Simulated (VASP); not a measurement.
# AlGa3P4: convergence with the plane-wave cutoff and SCF threshold, part 3 of 4

How sensitive are energy, pressure and forces of AlGa3P4 to the plane-wave cutoff and SCF threshold? The atoms are off their equilibrium sites, so that forces can be compared too. The series runs use r2SCAN, on a cell relaxed with PBE. The cell is invented: it takes the structure of a Materials Project entry for AlGa3N4 (space group 215 there), with some of its atoms replaced by other elements, volume scaled by an estimate. It may not be a known or stable phase.

VASP 6.6.1, plane waves and PAW; the level of theory is named at each step.

Still holding for the runs below: Spin-orbit coupling is off here; it would split degenerate levels.

So far. Step 4 (Plane-wave cutoff: ENCUT = 170): The series starts at -9.1847 eV an atom and -81.40 GPa, after 16 cycles in 81 s. Step 5 (Plane-wave cutoff: ENCUT = 210): Against the run before the energy moves by -877.95 meV an atom and the pressure by +62.06 GPa, after 16 cycles in 2.4 min.

### 6. Plane-wave cutoff: ENCUT = 250

Level of this step: r2SCAN; plane waves and PAW (Ga_d, P, Al); invented cell (VASP).

File INCAR:

```
SYSTEM = AlGa3P4
PREC = Accurate
ENCUT = 250
EDIFF = 1E-06
NELM = 100
ISMEAR = -1
SIGMA = 0.05
LREAL = .FALSE.
ALGO = Normal
METAGGA = R2SCAN
LASPH = .TRUE.
NBANDS = 39
LORBIT = 11
LWAVE = .FALSE.
LCHARG = .FALSE.
KPAR = 4
ISIF = 2
```

File POSCAR:

```
AlGa3P4
1.0
    5.5009048488      0.0000000000      0.0000000000
    0.0000000000      5.5009048488      0.0000000000
    0.0000000000      0.0000000000      5.5009048488
Ga P Al
3 4 1
Direct
    0.5029580000      0.4979510000      0.0036300000
    0.5096220000     -0.0042190000      0.5020810000
    0.0007460000      0.4980350000      0.4916470000
    0.7419380000      0.7534500000      0.2497270000
    0.7469530000      0.2458930000      0.7491650000
    0.2510200000      0.7521330000      0.7506290000
    0.2439490000      0.2429650000      0.2469930000
   -0.0034280000     -0.0016960000      0.0078940000
```

File KPOINTS:

```
Automatic mesh
0
Gamma
5 5 5
0 0 0
```

The projector-augmented-wave data sets are Ga_d, P and Al (PBE family, release 64).

Started as:

```sh
mpirun -np 4 vasp_std
```

Log:

```text
[... set-up lines as in an earlier step ...]
 entering main loop
       N       E                     dE             d eps       ncg     rms          rms(c)
DAV:   1     0.317496810083E+03    0.31750E+03   -0.19193E+04  5112   0.133E+03
DAV:   2    -0.410867021420E+02   -0.35858E+03   -0.34339E+03  5420   0.373E+02
DAV:   3    -0.875355556655E+02   -0.46449E+02   -0.45247E+02  5733   0.114E+02
DAV:   4    -0.896171594186E+02   -0.20816E+01   -0.20692E+01  6586   0.257E+01
[...]
DAV:  13    -0.813302325111E+02    0.70850E-06   -0.12759E-05  5670   0.431E-02    0.959E-03
DAV:  14    -0.813302314664E+02    0.10448E-05   -0.33885E-06  4583   0.399E-02    0.141E-03
DAV:  15    -0.813302306042E+02    0.86214E-06   -0.13860E-06  4041   0.104E-02
   1 F= -.81330231E+02 E0= -.81330231E+02  d E =-.210773E-08
```

The job ended after 2.5 min (4 MPI ranks of Intel Xeon Platinum 8488C (Sapphire Rapids), shared host; peak memory 0.9 GiB).

OUTCAR, selected parts (step 6):

```text
  Total       -5.2144575     -5.1715287     -5.2497063      0.3966650      1.0022419     -0.1226880
  in kB      -50.1900139    -49.7768174    -50.5292894      3.8179660      9.6467438     -1.1808922
  external PRESSURE =     -50.1653735 kB  Pullay stress =       0.0000000 kB

 POSITION                                       TOTAL-FORCE (eV/Angst)
 -----------------------------------------------------------------------------------
      2.76672      2.73918      0.01997        -0.511791     -0.087401     -0.368830
      2.80338      5.47770      2.76190        -0.849473      0.277822      0.121900
      0.00410      2.73964      2.70450        -0.054563      0.143521      0.464716
      4.08133      4.14466      1.37372         0.521259     -0.500321     -0.006384
      4.10892      1.35263      4.12109         0.448075      0.320711      0.151146
      1.38084      4.13741      4.12914        -0.160983     -0.267533      0.034369
      1.34194      1.33653      1.35868         0.615730      0.246470      0.323537
      5.48205      5.49158      0.04342        -0.008254     -0.133269     -0.720454
 -----------------------------------------------------------------------------------
    total drift:                               -0.038733      0.076452     -0.029269

  FREE ENERGIE OF THE ION-ELECTRON SYSTEM (eV)
  ---------------------------------------------------
  free  energy   TOTEN  =       -81.3302306042 eV

  energy  without entropy=      -81.3302306021  energy(sigma->0) =      -81.33023060

[... 1 part as in an earlier step ...]

[... 2 further parts left out ...]
[key lines of the parts left out:]
E-fermi :   5.1205
```

Against the run before the energy moves by -103.61 meV an atom and the pressure by +14.32 GPa, after 15 cycles in 2.5 min.

### 7. Plane-wave cutoff: ENCUT = 280

Edit INCAR of step 6 so:

```diff
@@ -2,3 +2,3 @@
 PREC = Accurate
-ENCUT = 250
+ENCUT = 280
 EDIFF = 1E-06
```

POSCAR is that of step 6.

KPOINTS is that of step 6.

Started as:

```sh
mpirun -np 4 vasp_std
```

Log:

```text
[... set-up lines as in an earlier step ...]
 entering main loop
       N       E                     dE             d eps       ncg     rms          rms(c)
DAV:   1     0.346595937367E+03    0.34660E+03   -0.20243E+04  5026   0.146E+03
DAV:   2    -0.358734855774E+02   -0.38247E+03   -0.36635E+03  5571   0.404E+02
DAV:   3    -0.872671118463E+02   -0.51394E+02   -0.50135E+02  5683   0.124E+02
DAV:   4    -0.896725384586E+02   -0.24054E+01   -0.23918E+01  6589   0.291E+01
[...]
DAV:  11    -0.814220362665E+02   -0.34181E-04   -0.19829E-04  6038   0.349E-01    0.242E-02
DAV:  12    -0.814220542596E+02   -0.17993E-04   -0.93527E-05  6547   0.764E-02    0.223E-02
DAV:  13    -0.814220534169E+02    0.84274E-06   -0.66154E-06  5961   0.205E-02
   1 F= -.81422053E+02 E0= -.81422053E+02  d E =-.213853E-08
```

The job ended after 3 min (4 MPI ranks; peak memory 1 GiB).

Parts of OUTCAR (step 7):

```text
  Total       -2.6051276     -2.6445956     -2.6036118      0.3893916      1.0072865     -0.1204466
  in kB      -25.0747830    -25.4546692    -25.0601931      3.7479586      9.6952988     -1.1593184
  external PRESSURE =     -25.1965484 kB  Pullay stress =       0.0000000 kB

 POSITION                                       TOTAL-FORCE (eV/Angst)
 -----------------------------------------------------------------------------------
      2.76672      2.73918      0.01997        -0.522221     -0.076623     -0.380370
      2.80338      5.47770      2.76190        -0.834460      0.279602      0.118558
      0.00410      2.73964      2.70450        -0.052701      0.129201      0.466657
      4.08133      4.14466      1.37372         0.522553     -0.502528     -0.001983
      4.10892      1.35263      4.12109         0.445841      0.321398      0.152864
      1.38084      4.13741      4.12914        -0.164440     -0.269043      0.036395
      1.34194      1.33653      1.35868         0.613966      0.248892      0.326791
      5.48205      5.49158      0.04342        -0.008537     -0.130900     -0.718912
 -----------------------------------------------------------------------------------
    total drift:                               -0.022714      0.072313     -0.053070

  FREE ENERGIE OF THE ION-ELECTRON SYSTEM (eV)
  ---------------------------------------------------
  free  energy   TOTEN  =       -81.4220534169 eV

  energy  without entropy=      -81.4220534147  energy(sigma->0) =      -81.42205342

[... 1 part as in an earlier step ...]

[... 2 further parts left out ...]
[key lines of the parts left out:]
E-fermi :   5.1210
```

Against the run before the energy moves by -11.48 meV an atom and the pressure by +2.50 GPa, after 13 cycles in 3 min.

### 8. Plane-wave cutoff: ENCUT = 330

Edit INCAR of step 7 so:

```diff
@@ -2,3 +2,3 @@
 PREC = Accurate
-ENCUT = 280
+ENCUT = 330
 EDIFF = 1E-06
```

POSCAR is that of step 7.

KPOINTS is that of step 7.

Started as:

```sh
mpirun -np 4 vasp_std
```

Log:

```text
[... set-up lines as in an earlier step ...]
 entering main loop
       N       E                     dE             d eps       ncg     rms          rms(c)
DAV:   1     0.382481276870E+03    0.38248E+03   -0.21960E+04  5078   0.163E+03
DAV:   2    -0.282536947457E+02   -0.41073E+03   -0.39353E+03  5511   0.447E+02
DAV:   3    -0.866452341359E+02   -0.58392E+02   -0.56611E+02  5681   0.135E+02
DAV:   4    -0.896769995188E+02   -0.30318E+01   -0.30134E+01  6623   0.331E+01
[...]
DAV:  14    -0.814474548680E+02    0.13260E-05   -0.63756E-07  3671   0.203E-02    0.350E-03
DAV:  15    -0.814474559687E+02   -0.11007E-05   -0.36182E-07  3640   0.820E-03    0.201E-03
DAV:  16    -0.814474560265E+02   -0.57770E-07   -0.20655E-07  3591   0.395E-03
   1 F= -.81447456E+02 E0= -.81447456E+02  d E =-.216809E-08
```

It took 4.1 min on 4 MPI ranks; peak memory 1.3 GiB.

From OUTCAR (step 8):

```text
  Total       -1.9896180     -2.0079371     -1.9867677      0.3848652      1.0034470     -0.1262706
  in kB      -19.1504017    -19.3267261    -19.1229669      3.7043907      9.6583430     -1.2153756
  external PRESSURE =     -19.2000316 kB  Pullay stress =       0.0000000 kB

 POSITION                                       TOTAL-FORCE (eV/Angst)
 -----------------------------------------------------------------------------------
      2.76672      2.73918      0.01997        -0.516470     -0.085353     -0.368540
      2.80338      5.47770      2.76190        -0.832513      0.270019      0.118077
      0.00410      2.73964      2.70450        -0.051105      0.132627      0.445507
      4.08133      4.14466      1.37372         0.519880     -0.498666     -0.001364
      4.10892      1.35263      4.12109         0.443184      0.323112      0.155477
      1.38084      4.13741      4.12914        -0.164887     -0.265130      0.038694
      1.34194      1.33653      1.35868         0.612346      0.249698      0.327695
      5.48205      5.49158      0.04342        -0.010435     -0.126307     -0.715548
 -----------------------------------------------------------------------------------
    total drift:                               -0.009844      0.053647     -0.066413

  FREE ENERGIE OF THE ION-ELECTRON SYSTEM (eV)
  ---------------------------------------------------
  free  energy   TOTEN  =       -81.4474560265 eV

  energy  without entropy=      -81.4474560243  energy(sigma->0) =      -81.44745603

[... 1 part as in an earlier step ...]

[... 2 further parts left out ...]
[key lines of the parts left out:]
E-fermi :   5.1174
```

Against the run before the energy moves by -3.18 meV an atom and the pressure by +0.60 GPa, after 16 cycles in 4.1 min.

### 9. Plane-wave cutoff: ENCUT = 370

Edit INCAR of step 8 so:

```diff
@@ -2,3 +2,3 @@
 PREC = Accurate
-ENCUT = 330
+ENCUT = 370
 EDIFF = 1E-06
```

POSCAR is that of step 8.

KPOINTS is that of step 8.

Started as:

```sh
mpirun -np 4 vasp_std
```

Log:

```text
[... set-up lines as in an earlier step ...]
 entering main loop
       N       E                     dE             d eps       ncg     rms          rms(c)
DAV:   1     0.404288020878E+03    0.40429E+03   -0.23418E+04  5113   0.174E+03
DAV:   2    -0.248047788120E+02   -0.42909E+03   -0.41148E+03  5451   0.477E+02
DAV:   3    -0.863959034661E+02   -0.61591E+02   -0.59700E+02  5673   0.140E+02
DAV:   4    -0.896630601389E+02   -0.32672E+01   -0.32439E+01  6564   0.346E+01
[...]
DAV:  11    -0.814460124846E+02   -0.37380E-04   -0.21628E-04  6086   0.381E-01    0.312E-02
DAV:  12    -0.814460362638E+02   -0.23779E-04   -0.11417E-04  6494   0.871E-02    0.219E-02
DAV:  13    -0.814460353361E+02    0.92769E-06   -0.86281E-06  6475   0.228E-02
   1 F= -.81446035E+02 E0= -.81446035E+02  d E =-.217994E-08
```

Wall time 3.6 min (4 MPI ranks); peak memory 1.3 GiB.

OUTCAR, selected parts (step 9):

```text
  Total       -2.1189406     -2.1372208     -2.1159679      0.3840864      1.0036343     -0.1264391
  in kB      -20.3951527    -20.5711026    -20.3665404      3.6968947      9.6601457     -1.2169968
  external PRESSURE =     -20.4442652 kB  Pullay stress =       0.0000000 kB

 POSITION                                       TOTAL-FORCE (eV/Angst)
 -----------------------------------------------------------------------------------
      2.76672      2.73918      0.01997        -0.516718     -0.085423     -0.368611
      2.80338      5.47770      2.76190        -0.832529      0.270333      0.117991
      0.00410      2.73964      2.70450        -0.051095      0.132817      0.445462
      4.08133      4.14466      1.37372         0.520878     -0.497797     -0.002349
      4.10892      1.35263      4.12109         0.444145      0.322368      0.156463
      1.38084      4.13741      4.12914        -0.165746     -0.264455      0.039700
      1.34194      1.33653      1.35868         0.611369      0.248450      0.326613
      5.48205      5.49158      0.04342        -0.010305     -0.126293     -0.715269
 -----------------------------------------------------------------------------------
    total drift:                               -0.009806      0.054020     -0.066946

  FREE ENERGIE OF THE ION-ELECTRON SYSTEM (eV)
  ---------------------------------------------------
  free  energy   TOTEN  =       -81.4460353361 eV

  energy  without entropy=      -81.4460353340  energy(sigma->0) =      -81.44603534

[... 1 part as in an earlier step ...]

[... 2 further parts left out ...]
[key lines of the parts left out:]
E-fermi :   5.1163
```

Against the run before the energy moves by +0.18 meV an atom and the pressure by -0.12 GPa, after 13 cycles in 3.6 min.

### 10. Plane-wave cutoff: ENCUT = 450

Edit INCAR of step 9 so:

```diff
@@ -2,3 +2,3 @@
 PREC = Accurate
-ENCUT = 370
+ENCUT = 450
 EDIFF = 1E-06
```

POSCAR is that of step 9.

KPOINTS is that of step 9.

Started as:

```sh
mpirun -np 4 vasp_std
```

Log:

```text
[... set-up lines as in an earlier step ...]
 entering main loop
       N       E                     dE             d eps       ncg     rms          rms(c)
DAV:   1     0.445145621451E+03    0.44515E+03   -0.26076E+04  5173   0.196E+03
DAV:   2    -0.159466709053E+02   -0.46109E+03   -0.44163E+03  5406   0.536E+02
DAV:   3    -0.858533703346E+02   -0.69907E+02   -0.67670E+02  5792   0.152E+02
DAV:   4    -0.896451048310E+02   -0.37917E+01   -0.37670E+01  6412   0.374E+01
[...]
DAV:  11    -0.814522925887E+02   -0.37955E-04   -0.21061E-04  6128   0.401E-01    0.326E-02
DAV:  12    -0.814523176952E+02   -0.25107E-04   -0.11227E-04  6389   0.831E-02    0.223E-02
DAV:  13    -0.814523170573E+02    0.63791E-06   -0.78554E-06  6676   0.218E-02
   1 F= -.81452317E+02 E0= -.81452317E+02  d E =-.218321E-08
```

Elapsed: 5 min, on 4 MPI ranks; peak memory 1.7 GiB; 19 min of CPU time.

OUTCAR, selected parts (step 10):

```text
  Total       -1.9950393     -2.0141065     -2.0096207      0.3897151      0.9991034     -0.1220597
  in kB      -19.2025829    -19.3861075    -19.3429313      3.7510717      9.6165354     -1.1748451
  external PRESSURE =     -19.3105405 kB  Pullay stress =       0.0000000 kB

 POSITION                                       TOTAL-FORCE (eV/Angst)
 -----------------------------------------------------------------------------------
      2.76672      2.73918      0.01997        -0.482084     -0.100530     -0.341176
      2.80338      5.47770      2.76190        -0.866447      0.255978      0.127880
      0.00410      2.73964      2.70450        -0.046962      0.121128      0.458373
      4.08133      4.14466      1.37372         0.521151     -0.488708     -0.012829
      4.10892      1.35263      4.12109         0.443389      0.329836      0.145928
      1.38084      4.13741      4.12914        -0.167392     -0.256468      0.030744
      1.34194      1.33653      1.35868         0.609856      0.256134      0.315337
      5.48205      5.49158      0.04342        -0.011511     -0.117370     -0.724257
 -----------------------------------------------------------------------------------
    total drift:                                0.000719     -0.010745      0.013519

  FREE ENERGIE OF THE ION-ELECTRON SYSTEM (eV)
  ---------------------------------------------------
  free  energy   TOTEN  =       -81.4523170573 eV

  energy  without entropy=      -81.4523170551  energy(sigma->0) =      -81.45231706

[... 1 part as in an earlier step ...]

[... 2 further parts left out ...]
[key lines of the parts left out:]
E-fermi :   5.1190
```

Against the run before the energy moves by -0.79 meV an atom and the pressure by +0.11 GPa, after 13 cycles in 5 min.

### 11. Plane-wave cutoff: ENCUT = 570

Edit INCAR of step 10 so:

```diff
@@ -2,3 +2,3 @@
 PREC = Accurate
-ENCUT = 450
+ENCUT = 570
 EDIFF = 1E-06
```

POSCAR is that of step 10.

KPOINTS is that of step 10.

Started as:

```sh
mpirun -np 4 vasp_std
```

Log:

```text
[... set-up lines as in an earlier step ...]
 entering main loop
       N       E                     dE             d eps       ncg     rms          rms(c)
DAV:   1     0.493889544276E+03    0.49389E+03   -0.29739E+04  5213   0.228E+03
DAV:   2    -0.769198650956E+01   -0.50158E+03   -0.48081E+03  5409   0.604E+02
DAV:   3    -0.851686180055E+02   -0.77477E+02   -0.74699E+02  5722   0.165E+02
DAV:   4    -0.896251168429E+02   -0.44565E+01   -0.44257E+01  6352   0.410E+01
[...]
DAV:  11    -0.814575127595E+02   -0.40409E-04   -0.20849E-04  6150   0.399E-01    0.326E-02
DAV:  12    -0.814575377597E+02   -0.25000E-04   -0.10875E-04  6572   0.844E-02    0.229E-02
DAV:  13    -0.814575372834E+02    0.47629E-06   -0.70300E-06  6703   0.255E-02
   1 F= -.81457537E+02 E0= -.81457537E+02  d E =-.218393E-08
```

It took 7.2 min on 4 MPI ranks; peak memory 2.4 GiB; 27 min of CPU time.

Parts of OUTCAR (step 11):

```text
  Total       -1.9598513     -1.9788000     -1.9640676      0.3844775      1.0015229     -0.1236340
  in kB      -18.8638922    -19.0462768    -18.9044743      3.7006591      9.6398228     -1.1899978
  external PRESSURE =     -18.9382144 kB  Pullay stress =       0.0000000 kB

 POSITION                                       TOTAL-FORCE (eV/Angst)
 -----------------------------------------------------------------------------------
      2.76672      2.73918      0.01997        -0.496137     -0.092001     -0.349609
      2.80338      5.47770      2.76190        -0.854686      0.259566      0.116747
      0.00410      2.73964      2.70450        -0.049369      0.127461      0.454102
      4.08133      4.14466      1.37372         0.521916     -0.493147     -0.008166
      4.10892      1.35263      4.12109         0.444355      0.326439      0.150848
      1.38084      4.13741      4.12914        -0.166612     -0.260073      0.034941
      1.34194      1.33653      1.35868         0.611172      0.252635      0.320384
      5.48205      5.49158      0.04342        -0.010640     -0.120880     -0.719247
 -----------------------------------------------------------------------------------
    total drift:                               -0.006319      0.018148     -0.021596

  FREE ENERGIE OF THE ION-ELECTRON SYSTEM (eV)
  ---------------------------------------------------
  free  energy   TOTEN  =       -81.4575372834 eV

  energy  without entropy=      -81.4575372812  energy(sigma->0) =      -81.45753728

[... 1 part as in an earlier step ...]

[... 2 further parts left out ...]
[key lines of the parts left out:]
E-fermi :   5.1189
```

Against the run before the energy moves by -0.65 meV an atom and the pressure by +0.04 GPa, after 13 cycles in 7.2 min.

### 12. The plane-wave cutoff series as a table

This step: convergence of r2SCAN results with the cutoff; plane waves and PAW; invented cell (VASP 6.6.1).

Derived from the runs above.

Differences are taken from the run with ENCUT = 570. Results of the series, by row:

```
    setting     status  energy less the reference (meV/atom)  pressure (GPa)  largest force difference (meV/Å)  gap (eV)  SCF cycles  wall time (s)
ENCUT = 170  converged                                 997.5           -81.4                             92.53     1.678          16             81
ENCUT = 210  converged                                 119.5          -19.34                             20.53     1.682          16            142
ENCUT = 250  converged                                 15.91          -5.017                             19.22     1.678          15          149.1
ENCUT = 280  converged                                 4.435           -2.52                             30.76     1.677          13          177.1
ENCUT = 330  converged                                  1.26           -1.92                             22.17     1.675          16          245.1
ENCUT = 370  converged                                 1.438          -2.044                             22.16     1.675          13          216.1
ENCUT = 450  converged                                0.6525          -1.931                             14.05     1.675          13          302.1
ENCUT = 570  converged                                     0          -1.894                                 0     1.675          13          433.1
```

(Continued in part 4 of 4.)

[Lines on the potential files, build, host, timing and source positions are cut from VASP's logs without a mark.]

[Logs are printed without paths, hosts, clocks, repeated set-up lines and the standing remarks that a program may print on its own settings, such as how far it seeks lower states.]

[Hosts, paths, dates, database ids (printed as entryN), source tags and the programs' standing remarks are cut or masked in the printed files.]

[A measured line is paired with the nearest computed mode of its activity, which favours agreement.]

[In band tables of VASP the shares of atoms and orbitals are scaled to a sum of 1 inside the atoms' spheres.]
